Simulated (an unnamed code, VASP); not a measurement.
**Cross-check of TiO2 (Anatase) between VASP and the unnamed code**

Aim: how closely do two programs agree when they are given the same cell, functional and k mesh? The cell is taken from a series of runs on this material, whose earlier steps may have relaxed, scaled, displaced or heated it; both programs get it as it stands. Other levels of theory on this material are compared in a session of their own.

Main program and level: unnamed code; plane waves, with VASP 6.6.1 beside it; PBEsol.

**1. The structure**

The structure is tetragonal, space group I4_1/amd (No. 141). The conventional cell has a = 3.770 Å, b = 3.770 Å, c = 9.552 Å, α = 90.00°, β = 90.00°, γ = 90.00°. Nearest to O lie 3 Ti at 1.93 to 1.98 Å. Ti has 6 O at 1.93 to 1.98 Å nearest. Farther neighbours and most contacts between anions are not listed.

Structure file:

```cif
data_structure
_symmetry_space_group_name_H-M 'I4_1/amd:1'
_symmetry_Int_Tables_number 141
_cell_length_a 3.7704
_cell_length_b 3.7704
_cell_length_c 9.5518
_cell_angle_alpha 90.000
_cell_angle_beta 90.000
_cell_angle_gamma 90.000
_cell_volume 135.79
loop_
_atom_site_label
_atom_site_type_symbol
_atom_site_symmetry_multiplicity
_atom_site_Wyckoff_symbol
_atom_site_fract_x
_atom_site_fract_y
_atom_site_fract_z
_atom_site_occupancy
O1 O 8 e 0.00000 0.00000 0.20752 1
Ti1 Ti 4 a 0.00000 0.00000 0.00000 1
```

**2. VASP: relaxation of cell and atoms, PBEsol**

The relaxed volume is the usual yardstick between codes: in a stiff, nearly cubic crystal its relative difference is about their pressure difference at one cell divided by the bulk modulus.

Lines of VASP's logs that name or quote its potential files are left out.

INCAR reads:

```
SYSTEM = TiO2
PREC = Accurate
ENCUT = 600
EDIFF = 1E-07
NELM = 120
ISMEAR = 0
SIGMA = 0.01
LREAL = .FALSE.
ALGO = Normal
GGA = PS
NBANDS = 30
LASPH = .TRUE.
LORBIT = 11
LWAVE = .FALSE.
LCHARG = .FALSE.
ISIF = 3
IBRION = 2
NSW = 80
EDIFFG = -0.005
GGA_COMPAT = .FALSE.
NELMIN = 4
EFERMI = MIDGAP
KPAR = 2
```

POSCAR reads:

```
TiO2
1.0
   -1.8852160000      1.8852160000      4.7758840000
    1.8852160000     -1.8852160000      4.7758840000
    1.8852160000      1.8852160000     -4.7758840000
O Ti
4 2
Direct
    0.2075189640      0.2075189640      0.0000000000
    0.9575189640      0.4575189640      0.5000000000
    0.5424810360      0.0424810360      0.5000000000
    0.7924809313      0.7924809313      0.0000000000
    0.0000000000      0.0000000000      0.0000000000
    0.7500000000      0.2500000000      0.5000000000
```

KPOINTS reads:

```
Automatic mesh
0
Gamma
12 12 12
0 0 0
```

The projector-augmented-wave data sets are O and Ti_sv (PBE family, release 64).

Launch:

```sh
> mpirun -np 2 vasp_std
```

Numbers of over 12 decimals in the logs are rounded to 6 here.

The log of the run:

```text
[banner, memory and clock lines left out]
running    2 mpi-ranks, on    1 nodes
 distrk:  each k-point on    1 cores,    2 groups
 distr:  one band on    1 cores,    1 groups

 POSCAR found type information on POSCAR O Ti
 POSCAR found :  2 types and       6 ions
|                                                                             |
|               ----> ADVICE to this user running VASP <----                  |
|                                                                             |
|     You enforced a specific xc type in the INCAR file but a different       |
|     [... a line on the potential file left out ...]
|     I HOPE YOU KNOW WHAT YOU ARE DOING!                                     |
|                                                                             |

 LDA part: xc-table for (Slater+PW92), standard interpolation
 POSCAR, INCAR and KPOINTS ok, starting setup
 FFT: planning ... GRIDC
 FFT: planning ... GRID_SOFT
 FFT: planning ... GRID
 WAVECAR not read
 entering main loop
       N       E                     dE             d eps       ncg     rms          rms(c)
DAV:   1     0.710847131930E+03    0.71085E+03   -0.26776E+04  9780   0.205E+03
DAV:   2     0.506953893082E+02   -0.66015E+03   -0.62790E+03 10452   0.579E+02
DAV:   3    -0.668382585477E+02   -0.11753E+03   -0.11502E+03 14496   0.215E+02
DAV:   4    -0.722574150308E+02   -0.54192E+01   -0.54122E+01 14216   0.478E+01
DAV:   5    -0.724708798695E+02   -0.21346E+00   -0.21341E+00 13542   0.780E+00    0.323E+01
DAV:   6    -0.566582761009E+02    0.15813E+02   -0.97006E+01 12800   0.966E+01    0.116E+01
DAV:   7    -0.563981432843E+02    0.26013E+00   -0.14163E+01 12716   0.308E+01    0.870E+00
DAV:   8    -0.563860465486E+02    0.12097E-01   -0.32979E+00 11792   0.186E+01    0.394E+00
DAV:   9    -0.562208361169E+02    0.16521E+00   -0.10176E+00 12004   0.976E+00    0.994E-01
DAV:  10    -0.562313275318E+02   -0.10491E-01   -0.10795E-01 11562   0.249E+00    0.552E-01
DAV:  11    -0.562257978325E+02    0.55297E-02   -0.30147E-02 11516   0.114E+00    0.882E-02
DAV:  12    -0.562260274204E+02   -0.22959E-03   -0.24390E-03 11008   0.534E-01    0.151E-01
DAV:  13    -0.562258677691E+02    0.15965E-03   -0.46315E-04 11770   0.224E-01    0.383E-02
DAV:  14    -0.562258652765E+02    0.24926E-05   -0.10454E-04 13660   0.952E-02    0.140E-02
DAV:  15    -0.562258656187E+02   -0.34215E-06   -0.16815E-05 13072   0.406E-02    0.613E-03
DAV:  16    -0.562258655539E+02    0.64747E-07   -0.77156E-07 11124   0.830E-03
   1 F= -.56225866E+02 E0= -.56225866E+02  d E =-.562259E+02
 curvature:   0.00 expect dE= 0.000E+00 dE for cont linesearch  0.000E+00
 trial: gam= 0.00000 g(F)=  0.768E-04 g(S)=  0.865E-03 ort = 0.000E+00 (trialstep = 0.100E+01)
 search vector abs. value=  0.942E-03
 bond charge predicted
       N       E                     dE             d eps       ncg     rms          rms(c)
DAV:   1    -0.562321902232E+02   -0.63246E-02   -0.22941E-01 13380   0.500E+00    0.757E-01
DAV:   2    -0.562266140527E+02    0.55762E-02   -0.22604E-02 11348   0.143E+00    0.304E-01
DAV:   3    -0.562254907164E+02    0.11233E-02   -0.89232E-03 10768   0.591E-01    0.787E-02
DAV:   4    -0.562255062286E+02   -0.15512E-04   -0.15843E-03 13904   0.203E-01    0.648E-02
DAV:   5    -0.562255491015E+02   -0.42873E-04   -0.90025E-05 11506   0.877E-02    0.368E-02
DAV:   6    -0.562256283304E+02   -0.79229E-04   -0.17455E-04 15632   0.544E-02    0.234E-02
DAV:   7    -0.562256346487E+02   -0.63183E-05   -0.11202E-05 11642   0.241E-02    0.118E-02
DAV:   8    -0.562256355230E+02   -0.87431E-06   -0.39128E-06 13274   0.164E-02    0.264E-03
DAV:   9    -0.562256354046E+02    0.11847E-06   -0.70161E-07 10970   0.602E-03    0.130E-03
DAV:  10    -0.562256353958E+02    0.87794E-08   -0.93908E-08  5746   0.159E-03
   2 F= -.56225635E+02 E0= -.56225635E+02  d E =0.230158E-03
 trial-energy change:    0.000230  1 .order    0.000199   -0.000942    0.001341
 step:   0.3934(harm=  0.4127)  dis= 0.00038  next Energy=   -56.226049 (dE=-0.183E-03)
 bond charge predicted
       N       E                     dE             d eps       ncg     rms          rms(c)
DAV:   1    -0.562284506886E+02   -0.28153E-02   -0.84507E-02 13388   0.302E+00    0.459E-01
DAV:   2    -0.562263865042E+02    0.20642E-02   -0.82812E-03 11540   0.860E-01    0.184E-01
DAV:   3    -0.562259703639E+02    0.41614E-03   -0.31878E-03 10552   0.356E-01    0.461E-02
DAV:   4    -0.562259833407E+02   -0.12977E-04   -0.57264E-04 13454   0.120E-01    0.386E-02
DAV:   5    -0.562260018790E+02   -0.18538E-04   -0.33926E-05 11474   0.534E-02    0.221E-02
DAV:   6    -0.562260353776E+02   -0.33499E-04   -0.61280E-05 15670   0.324E-02    0.140E-02
DAV:   7    -0.562260392674E+02   -0.38898E-05   -0.42325E-06 11810   0.146E-02    0.689E-03
DAV:   8    -0.562260404543E+02   -0.11869E-05   -0.15183E-06 13386   0.990E-03    0.149E-03
DAV:   9    -0.562260407962E+02   -0.34190E-06   -0.24480E-07  8170   0.356E-03    0.822E-04
DAV:  10    -0.562260408014E+02   -0.52742E-08   -0.34659E-08  4890   0.109E-03
   3 F= -.56226041E+02 E0= -.56226041E+02  d E =-.175247E-03
 curvature:  -0.21 expect dE=-0.118E-06 dE for cont linesearch -0.855E-09
 trial: gam=-0.00149 g(F)=  0.369E-06 g(S)=  0.205E-06 ort = 0.198E-05 (trialstep = 0.879E+00)
 search vector abs. value=  0.571E-06
 reached required accuracy - stopping structural energy minimisation
```

OUTCAR, selected parts (step 2):

```text
ion  position               nearest neighbor table
   1  0.208  0.208  0.000-   6 1.93   6 1.93   5 1.98
   2  0.958  0.458  0.500-   5 1.93   5 1.93   6 1.98
   3  0.542  0.042  0.500-   5 1.93   5 1.93   6 1.98
   4  0.792  0.792  0.000-   6 1.93   6 1.93   5 1.98
   5  0.000  0.000  0.000-   3 1.93   2 1.93   3 1.93   2 1.93   1 1.98   4 1.98
   6  0.750  0.250  0.500-   4 1.93   4 1.93   1 1.93   1 1.93   2 1.98   3 1.98

  LATTYP: Found a body centered tetragonal cell.
 ALAT       =     3.7704320000
 C/A-ratio  =     2.5333351722

 Subroutine GETGRP returns: Found 16 space group operations
 (whereof  8 operations were pure point group operations)

The static configuration has the point symmetry D_2d.
 The point group associated with its full space group is D_4h.

 Found    163 irreducible k-points:

   k-points           NKPTS =    163   k-points in BZ     NKDIM =    163   number of bands    NBANDS=     30

   dimension x,y,z NGX =    48 NGY =   48 NGZ =   48
   dimension x,y,z NGXF=    96 NGYF=   96 NGZF=   96

   ENCUT  =  600.0 eV  44.10 Ry    6.64 a.u.  10.92 10.92 10.92*2*pi/ulx,y,z

   NELECT =      48.0000    total number of electrons

 k-points in reciprocal lattice and weights: Automatic mesh
   0.00000000  0.00000000  0.00000000       0.001
   0.08333333  0.00000000 -0.00000000       0.005
   0.16666667  0.00000000 -0.00000000       0.005
   0.25000000  0.00000000 -0.00000000       0.005
   0.33333333  0.00000000 -0.00000000       0.005
   0.41666667  0.00000000 -0.00000000       0.005
   0.50000000  0.00000000 -0.00000000       0.002
   0.08333333  0.08333333 -0.00000000       0.005
   0.16666667  0.08333333 -0.00000000       0.009
[...]
-0.41666667 -0.41666667  0.41666667       0.001
   0.50000000  0.50000000  0.50000000       0.001

 average (electrostatic) potential at core
       1 -70.2850       2 -70.2850       3 -70.2850       4 -70.2850       5 -76.8891
       6 -76.8891

 E-fermi :   4.3380

 k-point     1 :       0.0000    0.0000    0.0000
  band No.  band energies     occupation
    ...
     20       2.5088      2.00000
     21       2.5146      2.00000
     22       2.5146      2.00000
     23       2.8247      2.00000
     24       2.8247      2.00000
     25       5.3788      0.00000
     26       6.1255      0.00000
     27       7.3185      0.00000
     28       7.3185      0.00000
     29       7.3422      0.00000
    ...

 k-point     2 :       0.0833    0.0000   -0.0000
  band No.  band energies     occupation
    ...
     20       2.3424      2.00000
     21       2.4819      2.00000
     22       2.5116      2.00000
     23       2.7023      2.00000
     24       2.8419      2.00000
     25       5.5555      0.00000
     26       6.1530      0.00000
     27       7.0930      0.00000
     28       7.1978      0.00000
     29       7.2904      0.00000
    ...

 k-point     3 :       0.1667    0.0000   -0.0000
  band No.  band energies     occupation
    ...
     20       1.9482      2.00000
     21       2.2722      2.00000
     22       2.5113      2.00000
     23       2.5555      2.00000
     24       2.8394      2.00000
     25       5.9574      0.00000
     26       6.2431      0.00000
     27       6.7672      0.00000
     28       6.9884      0.00000
     29       7.2470      0.00000
    ...

  Total       -0.0030696     -0.0030696      0.0025901      0.0000000      0.0000000      0.0000000
  in kB       -0.0723085     -0.0723085      0.0610136      0.0000000      0.0000000      0.0000000
  external PRESSURE =      -0.0278678 kB  Pullay stress =       0.0000000 kB

  energy-cutoff  :      600.00
  volume of cell :       68.02
      direct lattice vectors                 reciprocal lattice vectors
    -1.886200408  1.886200408  4.779365451     0.000000000  0.265083179  0.104616398
     1.886200408 -1.886200408  4.779365451     0.265083179  0.000000000  0.104616398
     1.886200408  1.886200408 -4.779365451     0.265083179  0.265083179  0.000000000

 POSITION                                       TOTAL-FORCE (eV/Angst)
 -----------------------------------------------------------------------------------
      0.00000      0.00000      1.98400        -0.000000     -0.000000      0.001384
      0.00000      1.88620      4.37368        -0.000000     -0.000000      0.001384
      0.00000      1.88620      0.40568        -0.000000     -0.000000     -0.001384
      0.00000      0.00000      7.57473         0.000000      0.000000     -0.001384
     -0.00000      0.00000      0.00000         0.000000      0.000000      0.000000
      0.00000      1.88620      2.38968         0.000000      0.000000      0.000000
 -----------------------------------------------------------------------------------
    total drift:                                0.000000      0.000000      0.001135

  FREE ENERGIE OF THE ION-ELECTRON SYSTEM (eV)
  ---------------------------------------------------
  free  energy   TOTEN  =       -56.2260408014 eV

  energy  without entropy=      -56.2260408014  energy(sigma->0) =      -56.22604080

 reached required accuracy - stopping structural energy minimisation

 total charge
# of ion       s       p       d       tot
------------------------------------------
    1        1.564   3.491   0.000   5.055
    2        1.564   3.491   0.000   5.055
    3        1.564   3.491   0.000   5.055
    4        1.564   3.491   0.000   5.055
    5        2.229   6.308   1.770  10.307
    6        2.229   6.308   1.770  10.307
--------------------------------------------------
tot         10.713  26.579   3.540  40.832

[... 3 further parts left out ...]
```

(Part 1 of 2 ends here.)

[Lines on the potential files, build, host, timing and source positions are cut from VASP's logs without a mark.]

[Logs are printed without paths, hosts, clocks, repeated set-up lines and the standing remarks that a program may print on its own settings, such as how far it seeks lower states.]

[Hosts, paths, dates, database ids (printed as entryN), source tags and the programs' standing remarks are cut or masked in the printed files.]

[VASP runs that did not converge can be left out without a line of their own.]
